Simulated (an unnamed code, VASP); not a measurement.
**O: VASP beside the unnamed code**

Aim: how closely do two programs agree when they are given the same cell, functional and k mesh? Of the first pair: The two relaxations start from unlike cells of this crystal (the structure described is the unnamed code's start), so only their ends are compared.

Main program and level: unnamed code; plane waves, with VASP 6.6.1 beside it; PBEsol.

## Step 1: Set-up

It takes space group Cmmm (No. 65, orthorhombic). Conventional cell: a = 3.457 Å, b = 5.933 Å, c = 3.029 Å, α = 90.00°, β = 90.00°, γ = 90.00°. O has 1 O at 1.23 Å nearest.

Coordinates:

```xyz
2
Lattice="0.0000 -3.0292 0.0000 -3.4186 0.0000 0.3129 1.4136 0.0000 -3.1289" Properties=species:S:1:pos:R:3 pbc="T T T"
O    -2.7118   -0.8973   -1.2515
O    -2.7118   -2.1319   -1.2515
```

## Step 2: VASP: relaxation of cell and atoms, PBEsol

The relaxed volume is the usual yardstick between codes: in a stiff, nearly cubic crystal its relative difference is about their pressure difference at one cell divided by the bulk modulus.

Lines of VASP's logs that name or quote its potential files are left out.

Contents of INCAR:

```
SYSTEM = O
PREC = Accurate
ENCUT = 600
EDIFF = 1E-07
NELM = 120
ISMEAR = 1
SIGMA = 0.2
LREAL = .FALSE.
ALGO = Normal
GGA = PS
NBANDS = 12
LORBIT = 11
LWAVE = .FALSE.
LCHARG = .FALSE.
ISIF = 3
IBRION = 2
NSW = 80
EDIFFG = -0.005
LASPH = .TRUE.
GGA_COMPAT = .FALSE.
NELMIN = 4
KPAR = 2
```

Contents of POSCAR:

```
O
1.0
    0.0000000000     -3.9040389549      0.0000000000
   -2.4358951903      0.0000000000      0.2314011760
    1.0152145488      0.0000000000     -2.2263178345
O
2
Direct
    0.3433374986      0.9999997785      0.4999998180
    0.6566628315      0.9999997785      0.4999998180
```

Contents of KPOINTS:

```
Automatic mesh
0
Gamma
14 14 14
0 0 0
```

PAW data sets: O (PBE family, release 64).

Run with:

```sh
$ mpirun -np 2 vasp_std
```

Numbers of over 12 decimals in the logs are rounded to 6 here.

Log:

```text
[banner, memory and clock lines left out]
running    2 mpi-ranks, on    1 nodes
 distrk:  each k-point on    1 cores,    2 groups
 distr:  one band on    1 cores,    1 groups

 POSCAR found type information on POSCAR O
 POSCAR found :  1 types and       2 ions
|                                                                             |
|               ----> ADVICE to this user running VASP <----                  |
|                                                                             |
|     You enforced a specific xc type in the INCAR file but a different       |
|     [... a line on the potential file left out ...]
|     I HOPE YOU KNOW WHAT YOU ARE DOING!                                     |
|                                                                             |

 LDA part: xc-table for (Slater+PW92), standard interpolation
 POSCAR, INCAR and KPOINTS ok, starting setup
 FFT: planning ... GRIDC
 FFT: planning ... GRID_SOFT
 FFT: planning ... GRID
 WAVECAR not read
 entering main loop
       N       E                     dE             d eps       ncg     rms          rms(c)
DAV:   1     0.506682961508E+02    0.50668E+02   -0.78730E+03 11160   0.107E+03
DAV:   2    -0.875165652811E+01   -0.59420E+02   -0.57185E+02 13348   0.225E+02
DAV:   3    -0.105456920346E+02   -0.17940E+01   -0.17838E+01 13360   0.371E+01
DAV:   4    -0.105516697534E+02   -0.59777E-02   -0.59775E-02 11944   0.242E+00
DAV:   5    -0.105516963366E+02   -0.26583E-04   -0.26583E-04 13456   0.144E-01    0.440E+00
DAV:   6    -0.103100133860E+02    0.24168E+00   -0.25188E-01 11428   0.463E+00    0.233E+00
DAV:   7    -0.102544867377E+02    0.55527E-01   -0.21532E-01 12004   0.422E+00    0.451E-01
DAV:   8    -0.102555390393E+02   -0.10523E-02   -0.16386E-02 11132   0.112E+00    0.527E-02
DAV:   9    -0.102554503526E+02    0.88687E-04   -0.44359E-04 12128   0.196E-01    0.248E-02
DAV:  10    -0.102554575927E+02   -0.72401E-05   -0.31519E-05 12820   0.545E-02    0.782E-03
DAV:  11    -0.102554568163E+02    0.77633E-06   -0.58415E-06 12276   0.214E-02    0.196E-03
DAV:  12    -0.102554568141E+02    0.22033E-08   -0.30953E-07 12188   0.552E-03
   1 F= -.10255457E+02 E0= -.10256376E+02  d E =-.102555E+02
[... from here on, the cycles between the ionic steps are left out ...]
   2 F= -.10256125E+02 E0= -.10257079E+02  d E =-.667780E-03
   3 F= -.10256281E+02 E0= -.10257226E+02  d E =-.824217E-03
   4 F= -.10256616E+02 E0= -.10257567E+02  d E =-.335011E-03
  36 F= -.10267433E+02 E0= -.10268503E+02  d E =-.169747E-05
  37 F= -.10267433E+02 E0= -.10268503E+02  d E =-.182766E-05
  38 F= -.10267436E+02 E0= -.10268506E+02  d E =-.244100E-05
  39 F= -.10267443E+02 E0= -.10268512E+02  d E =-.924926E-05
  40 F= -.10267454E+02 E0= -.10268524E+02  d E =-.208637E-04
  41 F= -.10267470E+02 E0= -.10268538E+02  d E =-.362820E-04
  42 F= -.10267469E+02 E0= -.10268537E+02  d E =-.359016E-04
  43 F= -.10267474E+02 E0= -.10268543E+02  d E =-.411179E-04
  44 F= -.10267477E+02 E0= -.10268544E+02  d E =-.226995E-05
  45 F= -.10267477E+02 E0= -.10268545E+02  d E =-.236284E-05
  46 F= -.10267478E+02 E0= -.10268546E+02  d E =-.166761E-05
 ZBRENT: can't locate minimum, use default step
 trial-energy change:   -0.000002  1 .order   -0.000002   -0.000002   -0.000002
 step:   0.6859(harm=  1.6872)  dis= 0.00040  next Energy=   -10.267485 (dE=-0.842E-05)
 bond charge predicted
       N       E                     dE             d eps       ncg     rms          rms(c)
DAV:   1    -0.102675004252E+02   -0.21970E-04   -0.24447E-03 11136   0.423E-01    0.304E-02
DAV:   2    -0.102674884412E+02    0.11984E-04   -0.19597E-05 12968   0.448E-02    0.175E-02
DAV:   3    -0.102674817728E+02    0.66684E-05   -0.85454E-06 12832   0.265E-02    0.139E-03
DAV:   4    -0.102674817899E+02   -0.17126E-07   -0.16846E-07 11432   0.401E-03
  47 F= -.10267482E+02 E0= -.10268547E+02  d E =-.500443E-05
 curvature:  -3.02 expect dE=-0.600E-05 dE for cont linesearch -0.117E-05
 trial: gam=-0.24282 g(F)=  0.479E-06 g(S)=  0.151E-05 ort = 0.496E-05 (trialstep = 0.274E+00)
 search vector abs. value=  0.332E-05
 reached required accuracy - stopping structural energy minimisation
```

OUTCAR, selected parts (step 2):

```text
ion  position               nearest neighbor table
   1  0.343  1.000  0.500-   2 1.22
   2  0.657  1.000  0.500-   1 1.22

  LATTYP: Found a base centered orthorhombic cell.
 ALAT       =     2.4490867603
 B/A-ratio  =     1.7299541882
 C/A-ratio  =     1.5940794823

 Subroutine GETGRP returns: Found  8 space group operations
 (whereof  4 operations were pure point group operations)

The static configuration has the point symmetry C_2h.
 The point group associated with its full space group is D_2h.

 Found    456 irreducible k-points:

   k-points           NKPTS =    456   k-points in BZ     NKDIM =    456   number of bands    NBANDS=     12

   dimension x,y,z NGX =    32 NGY =   20 NGZ =   20
   dimension x,y,z NGXF=    64 NGYF=   40 NGZF=   40

   ENCUT  =  600.0 eV  44.10 Ry    6.64 a.u.   7.80  4.89  4.89*2*pi/ulx,y,z

   NELECT =      12.0000    total number of electrons

 k-points in reciprocal lattice and weights: Automatic mesh
   0.00000000  0.00000000  0.00000000       0.000
   0.07142857  0.00000000  0.00000000       0.001
   0.14285714  0.00000000  0.00000000       0.001
   0.21428571  0.00000000  0.00000000       0.001
   0.28571429  0.00000000  0.00000000       0.001
   0.35714286  0.00000000  0.00000000       0.001
   0.42857143  0.00000000  0.00000000       0.001
   0.50000000  0.00000000  0.00000000       0.000
   0.00000000  0.07142857  0.00000000       0.001
[...]
0.42857143  0.50000000  0.50000000       0.001
   0.50000000  0.50000000  0.50000000       0.000

 average (electrostatic) potential at core
       1 -77.6516       2 -77.6516

 E-fermi :   0.6737

 k-point     1 :       0.0000    0.0000    0.0000
  band No.  band energies     occupation
      1     -27.0487      2.00000
      2     -14.6025      2.00000
      3      -8.1507      2.00000
      4      -4.1426      2.00000
      5      -4.1414      2.00000
      6       2.1700     -0.00000
      7       2.1709     -0.00000
      8       9.8769      0.00000
      9      10.2422      0.00000
     10      12.5183      0.00000
    ...

 k-point     2 :       0.0714    0.0000    0.0000
  band No.  band energies     occupation
      1     -27.0480      2.00000
      2     -14.6175      2.00000
      3      -8.1154      2.00000
      4      -4.1420      2.00000
      5      -4.1409      2.00000
      6       2.1686     -0.00000
      7       2.1694     -0.00000
      8       9.2167      0.00000
      9      10.8649      0.00000
     10      12.5448      0.00000
    ...

 k-point     3 :       0.1429    0.0000    0.0000
  band No.  band energies     occupation
      1     -27.0456      2.00000
      2     -14.6587      2.00000
      3      -8.0160      2.00000
      4      -4.1403      2.00000
      5      -4.1392      2.00000
      6       2.1645     -0.00000
      7       2.1654     -0.00000
      8       8.4246      0.00000
      9      11.5251      0.00000
     10      12.6403      0.00000
    ...

  Total       -0.0051939     -0.0021288     -0.0055251      0.0000000      0.0000000     -0.0004786
  in kB       -0.3747996     -0.1536202     -0.3986997      0.0000000      0.0000000     -0.0345333
  external PRESSURE =      -0.3090399 kB  Pullay stress =       0.0000000 kB

  energy-cutoff  :      600.00
  volume of cell :       22.20
      direct lattice vectors                 reciprocal lattice vectors
     0.000000000 -4.287595380  0.000000000     0.000000000 -0.233230963  0.000000000
    -2.434097578  0.000000000  0.232301438    -0.429545088  0.000000000 -0.196101489
     1.015477505  0.000000000 -2.224324645    -0.044860332  0.000000000 -0.470054882

 POSITION                                       TOTAL-FORCE (eV/Angst)
 -----------------------------------------------------------------------------------
     -1.92636     -1.53241     -0.87986         0.000000     -0.002229      0.000000
     -1.92636     -2.75519     -0.87986         0.000000      0.002229      0.000000
 -----------------------------------------------------------------------------------
    total drift:                               -0.000782      0.000702     -0.000451

  FREE ENERGIE OF THE ION-ELECTRON SYSTEM (eV)
  ---------------------------------------------------
  free  energy   TOTEN  =       -10.2674817899 eV

  energy  without entropy=      -10.2706776931  energy(sigma->0) =      -10.26854709

 reached required accuracy - stopping structural energy minimisation

 total charge
# of ion       s       p       d       tot
------------------------------------------
    1        1.619   3.269   0.000   4.888
    2        1.619   3.269   0.000   4.888
--------------------------------------------------
tot          3.239   6.538   0.000   9.777

[... 3 further parts left out ...]
```

After so large a change of volume the plane waves of the start cell no longer fit, so the final stress carries a basis-set error. The run keeps the 8 symmetry operations of its start, so it cannot find a distortion of lower symmetry.

## Step 3: unnamed code: relaxation of cell and atoms, PBEsol

Unnamed-code runs on norm-conserving files, of PseudoDojo where its log says so.

Its own start cell and the same functional, mesh and smearing now go to the unnamed code, which takes its cutoff from its data sets.

Contents of input.yaml:

```yaml
crystal:
  lattice:
    - [0.0, -3.0291661761, 0.0]
    - [-3.4185742659, 0.0, 0.3129396467]
    - [1.4135530752, 0.0, -3.1288789062]
  atoms:
    - { symbol: O, position: [0.296217339, 0.0, 0.5] }
    - { symbol: O, position: [0.703782661, 0.0, 0.5] }
kpoints:
  mp_grid: { grid: [14, 14, 14] }
hamiltonian:
  xc: pbesol
  pseudopotentials: { kind: nc, accuracy: standard }
scf:
  occupations: { method: methfessel_paxton, width: 0.2 }
output:
  forces: true
  stress: true
  eigenvalues: true
relax:
  adjacent_minimum: "off"
  f_tol: 0.002
  max_steps: 120
  cell: { stress_tol: 0.03 }
```

Run with:

```sh
$ dft run input.yaml --threads 4 --pin off --max-ram 7168MiB --backend cpu --events-out ev --progress --plain --runs-dir out
```

Log:

```text
Engine: dft, aarch64-unknown-linux-gnu
Pseudopotentials: kind: nc
Pseudopotential: O, nc, valence charge 6, recommended cutoff 1142.878222 eV (normal), O.nc.paw (PseudoDojo's, or run here from an input of PseudoDojo's; its table is named by hamiltonian.pseudopotentials.accuracy)
Functional definition: PBEsol
  exchange = pbesol_x
  correlation = pbesol_c
Crystal: 2 atoms, lattice volume = 31.061 Å³
Basis set: ecut = 1142.878222 eV, 2757 PW (Γ), exchange–correlation on 72×80×80 points (8 copies of the dense FFT grid, shifted against one another)
Bands: 10, of which v1, the nominal top of the filled ones, is band 6 counted from 1 (5 counted from 0)
Symmetry: 4 space group operations
Space group: P2/m (ITA 10), of the structure as read, at distance tolerance 3.1e-5 Å
k-points: 800 of 2744
Non-local potential: O, projectors of the file, l = 0: 2, l = 1: 2, l = 2: 1
Initial density: superposition of atomic densities (chi_scale 0.1, normalization cell)
Initial wavefunctions: pseudopotential atomic-orbital guess
Functional: x = pbesol(κ = 0.804, μ = 0.123457), c = pbesol(β = 0.046)
SCF iter   1: F=—  HF=-891.768830 eV  |F-HF|=—  |Δ(HF+E_count)|=         —  Δρ=7.77e-2  dr2=6.16e-1  ethr=3.10e-3  ⟨swp⟩=5.5  Hψ=54056  notcnv=0
preconditioner: auto → LDOS  [metal: Δε(μ)=0.002 eV  Ē_g=18.427 eV  σ=0.200 eV  W_gap=0.01  n_scr=8 (ndim 8)  ℏωp=23.1 eV  f_vac=0.265  D(μ)=1.43/eV (n_scr^D=8)  β→1.0]
SCF iter   2: F=—  HF=-891.513505 eV  |F-HF|=—  |Δ(HF+E_count)|=   2.55e-1  S|Δr|=    0.00e0  Δρ=1.33e-2  dr2=1.36e-2  ethr=3.10e-3  ⟨swp⟩=3.0  Hψ=21609  notcnv=0  defer=23
SCF iter   3: F=—  HF=-891.518148 eV  |F-HF|=—  |Δ(HF+E_count)|=   4.64e-3  S|Δr|=    0.00e0  Δρ=3.13e-3  dr2=1.38e-3  ethr=1.13e-4  ⟨swp⟩=2.0  Hψ=14845  notcnv=0  defer=23
SCF iter   4: F=—  HF=-891.517964 eV  |F-HF|=—  |Δ(HF+E_count)|=   1.84e-4  S|Δr|=    0.00e0  Δρ=3.30e-4  dr2=2.23e-5  ethr=1.15e-5  ⟨swp⟩=2.3  Hψ=12751  notcnv=0  defer=23
SCF iter   5: F=—  HF=-891.517963 eV  |F-HF|=—  |Δ(HF+E_count)|=   6.19e-7  S|Δr|=    0.00e0  Δρ=4.92e-5  dr2=6.60e-7  ethr=1.86e-7  ⟨swp⟩=2.2  Hψ=12410  notcnv=0  defer=23
SCF iter   6: F=-891.517963 eV  HF=-891.517963 eV  |F-HF|=1.90e-9  |Δ(HF+E_count)|=   2.33e-8  S|Δr|=    0.00e0  Δρ=3.95e-6  dr2=1.52e-9  ethr=8.33e-10  ⟨swp⟩=7.1  Hψ=44632  notcnv=0
SCF 1 converged in 6 iterations: F = -891.517963 eV  dr2 = 1.52e-9
relax step   1: F+E_penalty+E_count = -891.51796329 eV  Δ(F+E_penalty+E_count) = +0.000e0 eV  max|allowed force component| = 3.673e0 eV/Å  Δτ_max = 0.0000 Å  P = +7.623 GPa  Ω = 31.061 Å³  (6 SCF iters, dr2 threshold 1.00e-7 eV, accepted)
[...]
relax step   2: F+E_penalty+E_count = -891.84123400 eV  Δ(F+E_penalty+E_count) = -3.233e-1 eV  max|allowed force component| = 1.861e0 eV/Å  Δτ_max = 0.0351 Å  P = +1.843 GPa  Ω = 32.646 Å³  energy of the carried Pulay correction = -5.459e-4 eV  (5 SCF iters, dr2 threshold 2.00e-7 eV, accepted)
[...]
relax step  36: F+E_penalty+E_count = -892.68869121 eV  Δ(F+E_penalty+E_count) = +5.718e-5 eV  max|allowed force component| = 7.695e-3 eV/Å  Δτ_max = 0.0032 Å  P = +0.024 GPa  Ω = 24.002 Å³  energy of the carried Pulay correction = -8.973e-5 eV  (4 SCF iters, dr2 threshold 6.48e-9 eV, accepted)
[...]
relax step  37: F+E_penalty+E_count = -892.68863888 eV  Δ(F+E_penalty+E_count) = +5.233e-5 eV  max|allowed force component| = 4.860e-3 eV/Å  Δτ_max = 0.0018 Å  P = +0.014 GPa  Ω = 24.114 Å³  energy of the carried Pulay correction = -1.481e-4 eV  (4 SCF iters, dr2 threshold 1.48e-8 eV, accepted)
[...]
relax step  38: F+E_penalty+E_count = -892.68863279 eV  Δ(F+E_penalty+E_count) = +6.087e-6 eV  max|allowed force component| = 3.530e-4 eV/Å  Δτ_max = 0.0002 Å  P = -0.000 GPa  Ω = 24.126 Å³  energy of the carried Pulay correction = -1.544e-4 eV  (3 SCF iters, dr2 threshold 4.09e-9 eV, accepted)
[...]
relax step  39: F+E_penalty+E_count = -892.68879864 eV  Δ(F+E_penalty+E_count) = -1.658e-4 eV  max|allowed force component| = 3.863e-4 eV/Å  Δτ_max = 0.0000 Å  P = -0.001 GPa  Ω = 24.126 Å³  stress off target by 8.06e-3 GPa  SCF on the basis re-selected at this cell (its energy is not comparable with the rows above)  (3 SCF iters)
basis re-selected at this cell: Δ(F+E_penalty+E_count) = -1.658e-4 eV, ΔP = -0.001 GPa vs the last step (what re-selecting the basis moved, of the pressure what is left beyond the Pulay correction that the steps carried, after the strain that the cell walked since its last selection, with what the two solves' SCF thresholds leave and, on support functions, any second-order correction that the steps lacked; it is no m [...]
SCF converged after 3 iterations
Stability not checked: this state was not tested for a lower state beside it, because cold or Methfessel-Paxton smearing, or corrected tetrahedra, fill the levels in a way that the test cannot read (fill_not_monotonic; see scf.lower_state_search)
Free energy (F): -892.688799 eV
Harris-Foulkes:  -892.688799 eV  (|F-HF|=2.73e-12)
Internal energy: -892.691872 eV  (E = F + TS)
E sigma→0 (E₀):  -892.689567 eV
Entropy (-TS):   0.003074 eV (1.537 meV/atom)
Fermi energy:    2.234399 eV
Step filling:    the computed levels leave a gap of 0.0000 eV = 0.0 smearing widths at the electron count; against every level under it full and every level over it empty, smearing changes F+E_penalty+E_count by -0.545 meV and its σ→0 estimate by -1.314 meV
--- Per-component energies (eV) ---
  E_band       = -103.954820
  E_kinetic    = 580.280327
  E_local      = -1060.635589  (includes V_loc(G=0)·N_el)
  E_nonlocal   = -128.956143
  E_hartree    = 374.978306
  E_xc         = -218.236707
  E_vxc        = -244.600005  (∫ρ·V_xc dr)
  E_ewald      = -440.122065
  E_smearing   = 0.003074  (= −TS)
  E_closure    = -0.000000  (closes the sum)
  Σ components = -892.688799   (vs F -892.688799, Δ=0.00e0)
--- Forces (eV/Å), atoms counted from 1 ---
  atom   1  O      0.00000000    -0.00038631     0.00000000
  atom   2  O     -0.00000000     0.00038631    -0.00000000
  max |Σ_I F_I| component: 0.00e0 eV/Å
--- Stress (GPa, compression-positive) ---
       -0.005495      -0.000000       0.000029
       -0.000000       0.008059      -0.000000
        0.000029      -0.000000      -0.005552
  P = ⅓ Tr σ = -0.0010 GPa (-0.010 kbar)
--- Band table (eV; the first three rows and the last of 800) ---
  k-point 0: bands = ["-25.9656", "-13.1425", "-6.7139", "-2.9593", "-2.9593", "3.7204", "3.7204", "10.1127", "11.8077", "13.8306"]
  k-point 1: bands = ["-25.9138", "-13.0723", "-6.6898", "-3.1817", "-3.0104", "3.5288", "3.6822", "10.2252", "11.8599", "14.1562"]
  k-point 2: bands = ["-25.7659", "-12.8694", "-6.6369", "-3.7596", "-3.1514", "2.9988", "3.5763", "10.5629", "12.0084", "15.0300"]
  k-point 799: bands = ["-24.7951", "-11.4980", "-7.7133", "-5.0197", "-3.9117", "-0.2016", "2.9714", "11.7789", "16.1859", "16.7182"]
--- Relaxed structure (34 steps of the walk, 32 accepted, 5 SCFs on fresh bases) ---
  F+E_penalty+E_count = -892.68879864 eV   max|allowed force component| = 3.863e-4 eV/Å   (the final SCF, on the basis selected at the relaxed cell)
  cell:  # Å, volume = 24.1257 Å³
    - [2.064917328333309e-18, -4.655454, 1.9519721821987364e-16]
    - [-2.435125, -1.7835229936528683e-17, 0.232617]
    - [1.016113, 2.0065904379671638e-16, -2.225191]
  atoms:
    - { symbol: O, position: [0.370824, 0.0, 0.500000] }
    - { symbol: O, position: [0.629176, 0.0, 0.500000] }
```

Wall time 6.5 min (4 threads of Arm Neoverse V2, shared host); peak memory 1.1 GiB.

## Step 4: Side by side

Known differences besides the potentials themselves: the cutoff is 1142.88 eV in the unnamed code and 600 eV in VASP; the unnamed code adds a Pulay correction to the stress that steers its cell, VASP none. Total energies have different zeros and are not compared.

The two programs side by side:

```tsv
quantity	unnamed code	VASP	difference
volume (Å³)	24.13	22.20	+8.66 %
edge a after relaxation, in the typed setting (Å)	4.655	4.288	+8.58 %
edge b after relaxation, in the typed setting (Å)	2.446	2.445	+0.04 %
```

(Continued in part 2 of 2.)

[Lines on the potential files, build, host, timing and source positions are cut from VASP's logs without a mark.]

[Logs are printed without paths, hosts, clocks, repeated set-up lines and the standing remarks that a program may print on its own settings, such as how far it seeks lower states.]

[Hosts, paths, dates, database ids (printed as entryN), source tags and the programs' standing remarks are cut or masked in the printed files.]

[VASP runs that did not converge can be left out without a line of their own.]
